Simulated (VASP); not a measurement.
# FeB4 (Pnnm) in VASP: a series of runs, part 2 of 2

VASP 6.6.1. The steps go on from the part before.

## Step 4: Single point, PBEsol (7.44 Å³/atom)

This run uses another cell than the first one, of 7.44 Å³/atom.

Input file INCAR:

```
ALGO = Normal ; EDIFF = 1E-6
ENCUT = 520 ; GGA = PS
ISIF = 2 ; ISMEAR = 0
LASPH = T ; LCHARG = T
LELF = T ; LREAL = F
LVHAR = T ; LWAVE = F
NBANDS = 31 ; NELM = 80
PREC = Accurate ; SIGMA = 0.1
```

Input file KPOINTS:

```
k-points
0
Gamma
  8 8 12
```

Input file POSCAR:

```
FeB4
1.0
    4.5798957980      0.0000000000      0.0000000000
    0.0000000000      5.3168258625      0.0000000000
    0.0000000000      0.0000000000      3.0560712158
Fe B
2 8
Direct
    0.0000000000      0.0000000000      0.0000000000
    0.5000000000      0.5000000000      0.5000000000
    0.2485350679      0.3140577519      0.0000000000
    0.7514649321      0.6859422481      0.0000000000
    0.7485350679      0.1859422481      0.5000000000
    0.2514649321      0.8140577519      0.5000000000
    0.3371504669      0.1288011266      0.5000000000
    0.6628495331      0.8711988734      0.5000000000
    0.8371504669      0.3711988734      0.0000000000
    0.1628495331      0.6288011266      0.0000000000
```

The run is started by

```bash
> cat potpaw_PBE.64/Fe/POTCAR potpaw_PBE.64/B/POTCAR > POTCAR
> mpirun -np 1 vasp_std > vasp.out
```

It took 11 min on 1 thread of Intel Xeon 8259CL, shared host; peak memory 0.42 GiB.

It converged, with:

```
Free energy            : -76.2310 eV
Pressure               : -14.0 GPa
Largest force          : 0.011 eV/Å
Band gap on the k mesh : zero (bands 20 and 21 overlap by 0.82 eV)
```

Forces on the atoms (eV/Å):
```
Fe   0.000  0.000  0.000
Fe   0.000  0.000  0.000
B    0.011  0.000  0.000
B   -0.011  0.000  0.000
B    0.011  0.000  0.000
B   -0.011  0.000  0.000
B    0.002  0.004  0.000
B   -0.002 -0.004  0.000
B    0.002 -0.004  0.000
B   -0.002  0.004  0.000
```

Stress tensor (GPa, compression positive):
```
-14.16   0.00   0.00
  0.00 -13.68   0.00
  0.00   0.00 -14.17
```

Levels at points of the mesh, in eV from the Fermi level:
```
           k point  band 18  band 19  band 20  band 21  band 22  band 23
(0.00, 0.00, 0.00)    -1.87    -1.17     0.26     0.98     1.12     2.15
(0.50, 0.00, 0.00)    -1.76    -0.25    -0.25     0.34     0.34     1.81
(0.00, 0.50, 0.00)    -1.74    -0.58    -0.58     0.24     0.24     2.04
(0.50, 0.50, 0.00)    -1.99    -1.62    -1.62     0.39     0.39     1.54
(0.00, 0.00, 0.50)    -2.07    -0.75    -0.75     0.22     0.22     0.55
(0.50, 0.00, 0.50)    -1.93    -0.72    -0.72     0.74     0.74     0.86
(0.00, 0.50, 0.50)    -2.85    -0.75    -0.75     0.34     0.34     1.13
(0.50, 0.50, 0.50)    -2.28    -0.78    -0.78    -0.39    -0.39     2.48
```

Caveat: the cell stands under tension; the PAW data sets were made with another functional, which shifts forces and pressure a little; the run has no spin polarisation.

## Step 5: Single point, PBEsol (7.72 Å³/atom)

This run uses another cell than the first one, of 7.72 Å³/atom.

Input file INCAR:

```
SYSTEM = FeB4
ALGO = Normal ; EDIFF = 1E-6
ENCUT = 520 ; GGA = PS
ISIF = 2 ; ISMEAR = 0
LASPH = .TRUE. ; LCHARG = .TRUE.
LELF = .TRUE. ; LREAL = .FALSE.
LVHAR = .TRUE. ; LWAVE = .FALSE.
NBANDS = 31 ; NELM = 60
PREC = Accurate ; SIGMA = 0.1
```

Input file KPOINTS:

```
k-points
0
G
  8 8 12
  0 0 0
```

Input file POSCAR:

```
FeB4
1.0
    4.6549183015      0.0000000000      0.0000000000
    0.0000000000      5.3536322349      0.0000000000
    0.0000000000      0.0000000000      3.0988298198
Fe B
2 8
Direct
    0.0000000000      0.0000000000      0.0000000000
    0.5000000000      0.5000000000      0.5000000000
    0.2469254322      0.3153292767      0.0000000000
    0.7530745678      0.6846707233      0.0000000000
    0.7469254322      0.1846707233      0.5000000000
    0.2530745678      0.8153292767      0.5000000000
    0.3356289188      0.1307469902      0.5000000000
    0.6643710812      0.8692530098      0.5000000000
    0.8356289188      0.3692530098      0.0000000000
    0.1643710812      0.6307469902      0.0000000000
```

Potentials or basis: VASP PAW PBE potentials, release 64 (Fe, B).

The run is started by

```bash
> cat potpaw_PBE.64/Fe/POTCAR potpaw_PBE.64/B/POTCAR > POTCAR
> mpirun -np 1 vasp_std > vasp.out
```

OUTCAR:

```text
SYSTEM = FeB4
   EDIFF = 1E-6
   ENCUT = 520
   GGA = PS
   ISIF = 2
   ISMEAR = 0
   LASPH = .TRUE.
   LREAL = .FALSE.
   NELM = 60
   PREC = Accurate

 ion  position               nearest neighbor table
   1  0.000  0.000  0.000-   3 2.04   4 2.04   9 2.12  10 2.12   5 2.18   6 2.18   5 2.18   6 2.18
                             7 2.31   8 2.31   7 2.31   8 2.31
   2  0.500  0.500  0.500-   5 2.04   6 2.04   7 2.12   8 2.12   3 2.18   4 2.18   3 2.18   4 2.18
                             9 2.31  10 2.31   9 2.31  10 2.31
   3  0.247  0.315  0.000-  10 1.73   7 1.88   7 1.88   9 1.94   1 2.04   2 2.18   2 2.18
   4  0.753  0.685  0.000-   9 1.73   8 1.88   8 1.88  10 1.94   1 2.04   2 2.18   2 2.18
   5  0.747  0.185  0.500-   8 1.73   9 1.88   9 1.88   7 1.94   2 2.04   1 2.18   1 2.18
   6  0.253  0.815  0.500-   7 1.73  10 1.88  10 1.88   8 1.94   2 2.04   1 2.18   1 2.18
   7  0.336  0.131  0.500-   6 1.73   3 1.88   3 1.88   5 1.94   8 2.07   2 2.12   1 2.31   1 2.31

   8  0.664  0.869  0.500-   5 1.73   4 1.88   4 1.88   6 1.94   7 2.07   2 2.12   1 2.31   1 2.31

   9  0.836  0.369  0.000-   4 1.73   5 1.88   5 1.88   3 1.94  10 2.07   1 2.12   2 2.31   2 2.31

  10  0.164  0.631  0.000-   3 1.73   6 1.88   6 1.88   4 1.94   9 2.07   1 2.12   2 2.31   2 2.31

[... 1025 lines left out ...]
     31      14.5850      0.00000

 [... further k-points ...]

------------------------ aborting loop because EDIFF is reached ----------------------------------------

  FORCE on cell =-STRESS in cart. coord.  units (eV):
  Direction    XX          YY          ZZ          XY          YZ          ZX
  --------------------------------------------------------------------------------------
  -------------------------------------------------------------------------------------
  Total      -10.5154037    -10.3325688    -10.4603506      0.0000000      0.0000000      0.0000000
  in kB     -218.1615494   -214.3683005   -217.0193697      0.0000000      0.0000000      0.0000000
  external PRESSURE =    -216.5164065 kB  Pullay stress =       0.0000000 kB

 VOLUME and BASIS-vectors are now :
 -----------------------------------------------------------------------------
  energy-cutoff  :      520.00
  volume of cell :       77.23
      direct lattice vectors                 reciprocal lattice vectors
     4.654918302  0.000000000  0.000000000     0.214826542  0.000000000  0.000000000
     0.000000000  5.353632235  0.000000000     0.000000000  0.186789073  0.000000000
     0.000000000  0.000000000  3.098829820     0.000000000  0.000000000  0.322702458

 POSITION                                       TOTAL-FORCE (eV/Angst)
 -----------------------------------------------------------------------------------
      0.00000      0.00000      0.00000         0.000000      0.000000      0.000000
      2.32746      2.67682      1.54941         0.000000      0.000000      0.000000
      1.14942      1.68816      0.00000         0.001849      0.005482     -0.000000
      3.50550      3.66548      0.00000        -0.001849     -0.005482      0.000000
      3.47688      0.98866      1.54941         0.001849     -0.005482     -0.000000
      1.17804      4.36497      1.54941        -0.001849      0.005482      0.000000
      1.56233      0.69997      1.54941         0.011916     -0.011318      0.000000
      3.09259      4.65366      1.54941        -0.011916      0.011318      0.000000
      3.88978      1.97684      0.00000         0.011916      0.011318      0.000000
      0.76513      3.37679      0.00000        -0.011916     -0.011318      0.000000
 -----------------------------------------------------------------------------------
    total drift:                               -0.000000      0.000000      0.000000

  FREE ENERGIE OF THE ION-ELECTRON SYSTEM (eV)
  ---------------------------------------------------
  free  energy   TOTEN  =       -75.9153643640 eV

  energy  without entropy=      -75.8958185674  energy(sigma->0) =      -75.90559147
```

OSZICAR:

```text
N       E                     dE             d eps       ncg     rms          rms(c)
DAV:   1     0.251478667838E+03    0.25148E+03   -0.17329E+04 10890   0.135E+03
DAV:   2    -0.580589929465E+02   -0.30954E+03   -0.29056E+03 10955   0.322E+02
DAV:   3    -0.870992163336E+02   -0.29040E+02   -0.27164E+02 13906   0.101E+02
DAV:   4    -0.885458825733E+02   -0.14467E+01   -0.14284E+01 14817   0.220E+01
DAV:   5    -0.885887466894E+02   -0.42864E-01   -0.42819E-01 14635   0.340E+00    0.391E+01
DAV:   6    -0.127104855249E+03   -0.38516E+02   -0.31659E+02 15348   0.222E+02    0.898E+01
DAV:   7    -0.777451205712E+02    0.49360E+02   -0.84656E+01 14766   0.173E+02    0.159E+01
DAV:   8    -0.760501576562E+02    0.16950E+01   -0.22604E+01 16927   0.560E+01    0.515E+00
DAV:   9    -0.759439855627E+02    0.10617E+00   -0.12999E+00 17166   0.134E+01    0.310E+00
DAV:  10    -0.759219535360E+02    0.22032E-01   -0.46481E-02 16953   0.247E+00    0.186E+00
DAV:  11    -0.759155696440E+02    0.63839E-02   -0.10315E-02 17427   0.145E+00    0.802E-01
DAV:  12    -0.759155705045E+02   -0.86055E-06   -0.95232E-04 12757   0.212E-01    0.495E-01
DAV:  13    -0.759153798054E+02    0.19070E-03   -0.21470E-04 17456   0.203E-01    0.124E-01
DAV:  14    -0.759153715176E+02    0.82878E-05   -0.32240E-05 16003   0.357E-02    0.810E-02
DAV:  15    -0.759153640071E+02    0.75105E-05   -0.94160E-06 15404   0.447E-02    0.839E-03
DAV:  16    -0.759153643640E+02   -0.35691E-06   -0.14288E-06  8501   0.806E-03
   1 F= -.75915364E+02 E0= -.75905591E+02  d E =-.195458E-01
```

Wall time 11 min (1 thread of Intel Xeon 8259CL, shared host); peak memory 0.43 GiB.

Results:

| Property | Result |
| --- | --- |
| Free energy | -75.9154 eV |
| Pressure | -21.7 GPa |
| Largest force | 0.016 eV/Å |
| Band gap on the k mesh | zero (bands 20 and 21 overlap by 0.80 eV) |

Forces on the atoms (eV/Å):
```
Fe   0.000  0.000  0.000
Fe   0.000  0.000  0.000
B    0.002  0.005  0.000
B   -0.002 -0.005  0.000
B    0.002 -0.005  0.000
B   -0.002  0.005  0.000
B    0.012 -0.011  0.000
B   -0.012  0.011  0.000
B    0.012  0.011  0.000
B   -0.012 -0.011  0.000
```

Levels at points of the mesh, in eV from the Fermi level:
```csv
k point,band 17,band 18,band 19,band 20,band 21,band 22,band 23,band 24
"(0.00, 0.00, 0.00)",-1.94,-1.80,-1.15,0.29,0.98,1.01,2.06,2.38
"(0.50, 0.00, 0.00)",-1.70,-1.70,-0.27,-0.27,0.32,0.32,1.74,1.74
"(0.00, 0.50, 0.00)",-1.70,-1.70,-0.56,-0.56,0.23,0.23,1.93,1.93
"(0.50, 0.50, 0.00)",-1.91,-1.91,-1.62,-1.62,0.37,0.37,1.47,1.47
"(0.00, 0.00, 0.50)",-1.96,-1.96,-0.73,-0.73,0.20,0.20,0.48,0.48
"(0.50, 0.00, 0.50)",-1.85,-1.85,-0.71,-0.71,0.71,0.71,0.81,0.81
"(0.00, 0.50, 0.50)",-2.71,-2.71,-0.74,-0.74,0.32,0.32,1.01,1.01
"(0.50, 0.50, 0.50)",-2.16,-2.16,-0.76,-0.76,-0.36,-0.36,2.31,2.31
```

Caveat: the cell stands under tension; the PAW data sets were made with another functional, which shifts forces and pressure a little; the run has no spin polarisation.

## Step 6: Relaxation of shape and atoms at fixed volume, PBEsol (7.23 Å³/atom)

This run uses another cell than the first one, of 7.23 Å³/atom.

Input file INCAR:

```
PREC     = Accurate       # precision mode
ENCUT    = 600            # plane-wave cutoff, eV
EDIFF    = 1E-6           # SCF threshold, eV
ISMEAR   = 0              # smearing method
SIGMA    = 0.1            # smearing width, eV
LREAL    = False          # projectors in reciprocal space
LASPH    = True           # aspherical terms in the spheres
NELM     = 80             # most SCF steps
ALGO     = Normal         # electronic algorithm
ISIF     = 4              # what is computed and relaxed
LWAVE    = False          # write WAVECAR
LCHARG   = False          # write CHGCAR
GGA      = PS             # functional
IBRION   = 2              # ionic algorithm
NSW      = 50             # ionic steps
EDIFFG   = -0.01          # ionic threshold
```

Input file KPOINTS:

```
Automatic mesh
0
Gamma
  8 8 12
```

Input file POSCAR:

```
FeB4
1.0
    4.5083159937      0.0000000000      0.0000000000
    0.0000000000      5.3113771198      0.0000000000
    0.0000000000      0.0000000000      3.0198222192
Fe B
2 8
Direct
    0.0000000000      0.0000000000      0.0000000000
    0.5000000000      0.5000000000      0.5000000000
    0.2504670806      0.3125676317      0.0000000000
    0.7495329194      0.6874323683      0.0000000000
    0.7504670806      0.1874323683      0.5000000000
    0.2495329194      0.8125676317      0.5000000000
    0.3380472777      0.1266922957      0.5000000000
    0.6619527223      0.8733077043      0.5000000000
    0.8380472777      0.3733077043      0.0000000000
    0.1619527223      0.6266922957      0.0000000000
```

Potentials or basis: VASP PAW PBE potentials, release 64 (Fe, B).

The run is started by

```bash
> cat potpaw_PBE.64/Fe/POTCAR potpaw_PBE.64/B/POTCAR > POTCAR
> mpirun -np 1 vasp_std > vasp.out
```

Wall time 7.5 min (1 thread of Intel Xeon 6975P-C (Granite Rapids), shared host); peak memory 0.44 GiB.

It converged, with:

| Property | Result |
| --- | --- |
| Free energy | -76.3787 eV |
| Energy gained by relaxing | 0.3 meV/atom |
| Ionic steps | 7 |
| Pressure after relaxing | -7.5 GPa |
| Largest force after relaxing | 0.004 eV/Å |
| Band gap on the k mesh | zero (bands 20 and 21 overlap by 0.83 eV) |

Forces on the atoms (eV/Å):
```
Fe   0.000  0.000  0.000
Fe   0.000  0.000  0.000
B   -0.004  0.000  0.000
B    0.004  0.000  0.000
B   -0.004  0.000  0.000
B    0.004  0.000  0.000
B    0.000  0.003  0.000
B    0.000 -0.003  0.000
B    0.000 -0.003  0.000
B    0.000  0.003  0.000
```

Stress tensor (GPa, compression positive):
```
-7.53  0.00  0.00
 0.00 -7.48  0.00
 0.00  0.00 -7.42
```

Step by step:
| step | energy change (eV) | largest force (eV/Å) | pressure (GPa) | volume (Å³) |
| --- | --- | --- | --- | --- |
| 1 | 0.0000 | 0.0497 | -7.80 | 72.31 |
| 2 | -0.0021 | 0.0827 | -7.26 | 72.31 |
| 3 | -0.0025 | 0.0562 | -7.42 | 72.31 |
| 4 | -0.0029 | 0.0277 | -7.37 | 72.31 |
| 5 | -0.0029 | 0.0326 | -7.23 | 72.31 |
| 6 | -0.0030 | 0.0130 | -7.33 | 72.31 |
| 7 | -0.0031 | 0.0038 | -7.48 | 72.31 |

Final structure:
```
Fe B
1.0
     4.52264    0.00000    0.00000
     0.00000    5.29127    0.00000
     0.00000    0.00000    3.02170
Fe B
2 8
Direct
  0.00000 0.00000 0.00000
  0.50000 0.50000 0.50000
  0.24992 0.31316 0.00000
  0.75008 0.68684 0.00000
  0.74992 0.18684 0.50000
  0.25008 0.81316 0.50000
  0.33809 0.12745 0.50000
  0.66191 0.87255 0.50000
  0.83809 0.37255 0.00000
  0.16191 0.62745 0.00000
```

Levels at points of the mesh, in eV from the Fermi level:
| k point | band 16 | band 17 | band 18 | band 19 | band 20 | band 21 | band 22 | band 23 | band 24 | band 25 |
| --- | --- | --- | --- | --- | --- | --- | --- | --- | --- | --- |
| (0.00, 0.00, 0.00) | -2.37 | -2.03 | -1.93 | -1.18 | 0.21 | 0.98 | 1.20 | 2.22 | 2.67 | 3.16 |
| (0.50, 0.00, 0.00) | -3.26 | -1.80 | -1.80 | -0.23 | -0.23 | 0.35 | 0.35 | 1.86 | 1.86 | 3.50 |
| (0.00, 0.50, 0.00) | -3.16 | -1.75 | -1.75 | -0.59 | -0.59 | 0.25 | 0.25 | 2.13 | 2.13 | 3.34 |
| (0.50, 0.50, 0.00) | -2.67 | -2.06 | -2.06 | -1.62 | -1.62 | 0.41 | 0.41 | 1.60 | 1.60 | 3.67 |
| (0.00, 0.00, 0.50) | -3.59 | -2.15 | -2.15 | -0.75 | -0.75 | 0.23 | 0.23 | 0.60 | 0.60 | 2.24 |
| (0.50, 0.00, 0.50) | -3.15 | -1.99 | -1.99 | -0.72 | -0.72 | 0.77 | 0.77 | 0.90 | 0.90 | 3.14 |
| (0.00, 0.50, 0.50) | -4.57 | -2.96 | -2.96 | -0.75 | -0.75 | 0.35 | 0.35 | 1.23 | 1.23 | 3.35 |
| (0.50, 0.50, 0.50) | -3.49 | -2.38 | -2.38 | -0.78 | -0.78 | -0.41 | -0.41 | 2.63 | 2.63 | 3.14 |

Caveat: the PAW data sets were made with another functional, which shifts forces and pressure a little; the run has no spin polarisation. Spin polarisation is off, so any magnetic state and its effect on volume and gap are missing.

## Step 7: Overview

| task | cell | cutoff (eV) | gap on the mesh (eV) | pressure (GPa) | largest force (eV/Å) |
| --- | --- | --- | --- | --- | --- |
| single point | a = 4.464, b = 5.259, c = 2.990 Å, 10 atoms, atomic positions A | 520 | none | 0.8 | 0.01 |
| single point | a = 4.522, b = 5.289, c = 3.023 Å, 10 atoms, atomic positions B | 520 | none | -7.1 | 0.01 |
| single point | a = 4.580, b = 5.317, c = 3.056 Å, 10 atoms, atomic positions C | 520 | none | -14.0 | 0.01 |
| single point | a = 4.655, b = 5.354, c = 3.099 Å, 10 atoms, atomic positions D | 520 | none | -21.7 | 0.02 |
| relaxation of shape and atoms at fixed volume | relaxed from a = 4.508, b = 5.311, c = 3.020 Å, 10 atoms, atomic positions A | 600 | none | -7.5 | - |

Alike in all rows: level PBEsol; potentials or basis VASP PAW PBE potentials, release 64 (Fe, B); no spin polarisation; k mesh 8 × 8 × 12; smearing gaussian 0.1 eV.

Caveats: the PAW data sets were made with another functional, which shifts forces and pressure a little; the run has no spin polarisation; the cell stands under tension (at least some runs).

Absolute energies hang on the potentials; compare differences alone.
